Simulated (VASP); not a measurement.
# YSn3 (Pm-3m) in VASP: notebook

YSn3 is run at these levels: PBEsol; tasks: single point, relaxation of cell and atoms.

All numbers are computed with VASP 6.6.1; they aren't measurements. Logs are shortened: lines on timing, memory, paths and dates and some standing lists are left out, and cuts for length are marked.

### 1 The cell of the first run

Symmetry: Pm-3m, No. 221, cubic system. The conventional cell has a = 4.649 Å, b = 4.649 Å, c = 4.649 Å, α = 90.00°, β = 90.00°, γ = 90.00°. Within 4.3 Å of Y (site symmetry m-3m) lie 12 Sn at 3.29 Å. Sn (site symmetry 4/mmm) has 4 Y at 3.29 Å and 8 Sn at 3.29 Å within 4.3 Å.

### 2 Single point, PBEsol

Input file INCAR:

```
SYSTEM = YSn3
PREC = Accurate
ENCUT = 520
EDIFF = 1E-7
ISMEAR = 0
SIGMA = 0.05
LREAL = .FALSE.
LASPH = .TRUE.
NELM = 80
ALGO = Normal
ISIF = 2
LWAVE = .FALSE.
LCHARG = .FALSE.
GGA = PS
NBANDS = 34
```

Input file KPOINTS:

```
regular mesh
0
G
  6 6 6
  0 0 0
```

Input file POSCAR:

```
YSn3
1.0
    4.6487105182      0.0000000000      0.0000000000
    0.0000000000      4.6487105182      0.0000000000
    0.0000000000      0.0000000000      4.6487105182
Y Sn
1 3
Direct
    0.0000000000      0.0000000000      0.0000000000
    0.0000000000      0.5000000000      0.5000000000
    0.5000000000      0.0000000000      0.5000000000
    0.5000000000      0.5000000000      0.0000000000
```

Potentials or basis: VASP PAW PBE potentials, release 64 (Y_sv, Sn_d).

Started as:

```
$ cat potpaw_PBE.64/Y_sv/POTCAR potpaw_PBE.64/Sn_d/POTCAR > POTCAR
$ mpirun -np 1 vasp_std > vasp.out
```

OUTCAR:

```text
SYSTEM = YSn3
   PREC = Accurate
   ENCUT = 520
   EDIFF = 1E-7
   ISMEAR = 0
   LREAL = .FALSE.
   LASPH = .TRUE.
   NELM = 80
   ISIF = 2
   GGA = PS

 ion  position               nearest neighbor table
   1  0.000  0.000  0.000-   2 3.29   3 3.29   4 3.29   2 3.29   3 3.29   2 3.29   4 3.29   2 3.29
                             3 3.29   4 3.29   3 3.29   4 3.29
   2  0.000  0.500  0.500-   1 3.29   3 3.29   4 3.29   1 3.29   4 3.29   1 3.29   3 3.29   1 3.29
                             3 3.29   4 3.29   4 3.29   3 3.29
   3  0.500  0.000  0.500-   1 3.29   2 3.29   4 3.29   1 3.29   4 3.29   2 3.29   4 3.29   4 3.29
                             1 3.29   2 3.29   1 3.29   2 3.29
   4  0.500  0.500  0.000-   1 3.29   2 3.29   3 3.29   2 3.29   3 3.29   1 3.29   3 3.29   3 3.29
                             1 3.29   2 3.29   2 3.29   1 3.29

  LATTYP: Found a simple cubic cell.
 ALAT       =     4.6487105182

  Lattice vectors:

 A1 = (   4.6487105182,   0.0000000000,   0.0000000000)
 A2 = (   0.0000000000,   4.6487105182,   0.0000000000)
 A3 = (   0.0000000000,   0.0000000000,   4.6487105182)

Analysis of symmetry for initial positions (statically):
=====================================================================
 Subroutine PRICEL returns:
 Original cell was already a primitive cell.

 Routine SETGRP: Setting up the symmetry group for a
 simple cubic supercell.

 Subroutine GETGRP returns: Found 48 space group operations
 (whereof 48 operations were pure point group operations)
 out of a pool of 48 trial point group operations.

The static configuration has the point symmetry O_h .

Analysis of symmetry for dynamics (positions and initial velocities):
=====================================================================
 Subroutine PRICEL returns:
 Original cell was already a primitive cell.

 Routine SETGRP: Setting up the symmetry group for a
 simple cubic supercell.

 Subroutine GETGRP returns: Found 48 space group operations
 (whereof 48 operations were pure point group operations)
 out of a pool of 48 trial point group operations.

The dynamic configuration has the point symmetry O_h .

 Subroutine INISYM returns: Found 48 space group operations
 (whereof 48 operations are pure point group operations),
 and found     1 'primitive' translations

----------------------------------------------------------------------------------------

                                     Primitive cell

  volume of cell :     100.4610

  direct lattice vectors                    reciprocal lattice vectors
     4.648710518  0.000000000  0.000000000     0.215113416  0.000000000  0.000000000
     0.000000000  4.648710518  0.000000000     0.000000000  0.215113416  0.000000000
     0.000000000  0.000000000  4.648710518     0.000000000  0.000000000  0.215113416
[... 89 lines left out ...]
   ISIF   =      2    stress and relaxation
   ISYM   =      2    0-nonsym 1-usesym 2-fastsym
   POTIM  = 0.5000    time-step for ionic-motion
   TEBEG  =    0.0;   TEEND  =   0.0 temperature during run
   PSTRESS=    0.0 pullay stress
   NELECT =      53.0000    total number of electrons
   NUPDOWN=      -1.0000    fix difference up-down
   EMIN   =  10.00;   EMAX   =-10.00  energy-range for DOS
   EFERMI =   0.00;   METHOD = LEGACY
   ISMEAR =     0;   SIGMA  =   0.05  broadening in eV -4-tet -1-fermi 0-gaus
   EFERMI_NEDOS =   21; number of points for ismear=-14 and -15
   IALGO  =     38    algorithm
   IMIX   =      4    mixing-type and parameters
     AMIX     =   0.40;   BMIX     =  1.00
     AMIX_MAG =   1.60;   BMIX_MAG =  1.00
  volume/ion in A,a.u.               =      25.12       169.49
  Fermi-wavevector in a.u.,A,eV,Ry     =   1.322821  2.499768 23.808214  1.749854
  Thomas-Fermi vector in A             =   2.452474
   LORBIT       =      0    0 simple, 1 ext, 2 COOP (PROOUT), +10 PAW based schemes
   GGA     = PS    functional components
   LHFCALC =     F    Hartree Fock is set to
   AEXX    =    0.0000 exact exchange contribution
   IVDW    =     0    specifies the selected vdW correction
   LEPSILON=     F    determine dielectric tensor
   LRPA    =     F    only Hartree local field effects (RPA)
 non-spin polarized calculation
 Gauss-broadening in eV      SIGMA  =   0.05
  energy-cutoff  :      520.00
  volume of cell :      100.46
 maximum number of plane-waves:      2730
 NGX is ok and might be reduce to    36
   NGX = 17   NGY = 17   NGZ = 17

 number of electron      52.9999962 magnetization

 Free energy of the ion-electron system (eV)
  ---------------------------------------------------
  ext. energy  EPLUGINS =         0.00000000
  ---------------------------------------------------
  free energy    TOTEN  =       -21.59270171 eV

  energy without entropy =      -21.58964327  energy(sigma->0) =      -21.59117249

 E-fermi :   8.0313     XC(G=0): -10.8159

 val. band max:        8.0131010645   @ k =   0.3333   0.3333   0.1667
 cond. band min:       8.0864980493   @ k =   0.5000   0.0000   0.0000
 fundamental gap:      0.0733969848
 Fermi energy:         8.0313060242

 k-point     1 :       0.0000    0.0000    0.0000
  band No.  band energies     occupation
      1     -35.0594      2.00000
      2     -15.0995      2.00000
      3     -15.0995      2.00000
      4     -15.0995      2.00000
      5     -13.4767      2.00000
      6     -13.4763      2.00000
[... 729 lines left out ...]
     33      14.0626      0.00000
     34      14.0627      0.00000

------------------------ aborting loop because EDIFF is reached ----------------------------------------

  FORCE on cell =-STRESS in cart. coord.  units (eV):
  Direction    XX          YY          ZZ          XY          YZ          ZX
  --------------------------------------------------------------------------------------
  -------------------------------------------------------------------------------------
  Total       -0.0486848     -0.0486848     -0.0486848      0.0000000      0.0000000     -0.0000000
  in kB       -0.7764375     -0.7764375     -0.7764375      0.0000000      0.0000000     -0.0000000
  external PRESSURE =      -0.7764375 kB  Pullay stress =       0.0000000 kB

 VOLUME and BASIS-vectors are now :
 -----------------------------------------------------------------------------
  energy-cutoff  :      520.00
  volume of cell :      100.46
      direct lattice vectors                 reciprocal lattice vectors
     4.648710518  0.000000000  0.000000000     0.215113416  0.000000000  0.000000000
     0.000000000  4.648710518  0.000000000     0.000000000  0.215113416  0.000000000
     0.000000000  0.000000000  4.648710518     0.000000000  0.000000000  0.215113416

 POSITION                                       TOTAL-FORCE (eV/Angst)
 -----------------------------------------------------------------------------------
      0.00000      0.00000      0.00000         0.000000      0.000000      0.000000
      0.00000      2.32436      2.32436         0.000000      0.000000      0.000000
      2.32436      0.00000      2.32436         0.000000      0.000000      0.000000
      2.32436      2.32436      0.00000         0.000000      0.000000      0.000000
 -----------------------------------------------------------------------------------
    total drift:                                0.000000      0.000000      0.000000

  FREE ENERGIE OF THE ION-ELECTRON SYSTEM (eV)
  ---------------------------------------------------
  free  energy   TOTEN  =       -21.5927017081 eV

  energy  without entropy=      -21.5896432690  energy(sigma->0) =      -21.59117249
```

OSZICAR:

```text
N       E                     dE             d eps       ncg     rms          rms(c)
DAV:   1     0.512442707926E+03    0.51244E+03   -0.26264E+04  1386   0.233E+03
DAV:   2     0.435846087985E+02   -0.46886E+03   -0.46012E+03  1368   0.565E+02
DAV:   3    -0.190187186205E+02   -0.62603E+02   -0.61716E+02  1664   0.182E+02
DAV:   4    -0.221050034767E+02   -0.30863E+01   -0.30582E+01  1946   0.396E+01
DAV:   5    -0.222271005900E+02   -0.12210E+00   -0.12199E+00  1970   0.680E+00    0.223E+01
DAV:   6    -0.216852717105E+02    0.54183E+00   -0.85747E-01  1920   0.780E+00    0.148E+01
DAV:   7    -0.216243323279E+02    0.60939E-01   -0.12370E+00  1854   0.629E+00    0.325E+00
DAV:   8    -0.216044533813E+02    0.19879E-01   -0.48974E-01  1596   0.330E+00    0.889E-01
DAV:   9    -0.215931489653E+02    0.11304E-01   -0.95520E-02  1826   0.155E+00    0.244E-01
DAV:  10    -0.215928436632E+02    0.30530E-03   -0.58910E-03  1596   0.466E-01    0.334E-01
DAV:  11    -0.215927437324E+02    0.99931E-04   -0.31352E-03  1842   0.234E-01    0.279E-01
DAV:  12    -0.215927075219E+02    0.36210E-04   -0.28998E-04  1624   0.107E-01    0.882E-02
DAV:  13    -0.215927044728E+02    0.30491E-05   -0.28827E-05  1834   0.243E-02    0.482E-02
DAV:  14    -0.215927016744E+02    0.27984E-05   -0.12858E-05  1918   0.167E-02    0.116E-02
DAV:  15    -0.215927016354E+02    0.39021E-07   -0.11375E-06  1612   0.526E-03    0.270E-03
DAV:  16    -0.215927017081E+02   -0.72696E-07   -0.42096E-08   872   0.153E-03
   1 F= -.21592702E+02 E0= -.21591172E+02  d E =-.305844E-02
```

Run time: 37 s. Hardware: 1 thread of Intel Xeon Platinum 8559C (Emerald Rapids), shared host; peak memory 0.24 GiB.

What came out:

| Item | Value |
| --- | --- |
| Free energy | -21.5927 eV |
| Pressure | -0.1 GPa |
| Band gap on the k mesh | zero (an odd number of electrons rules out a gap without spin polarisation) |

Caveat: the PAW data sets were made with another functional, which shifts forces and pressure a little; spin-orbit coupling is left out, which moves the levels of the heavy elements.

(Part 1 of 2 ends here.)

The gap in the log of VASP goes by the Fermi energy; the results here count the filled bands.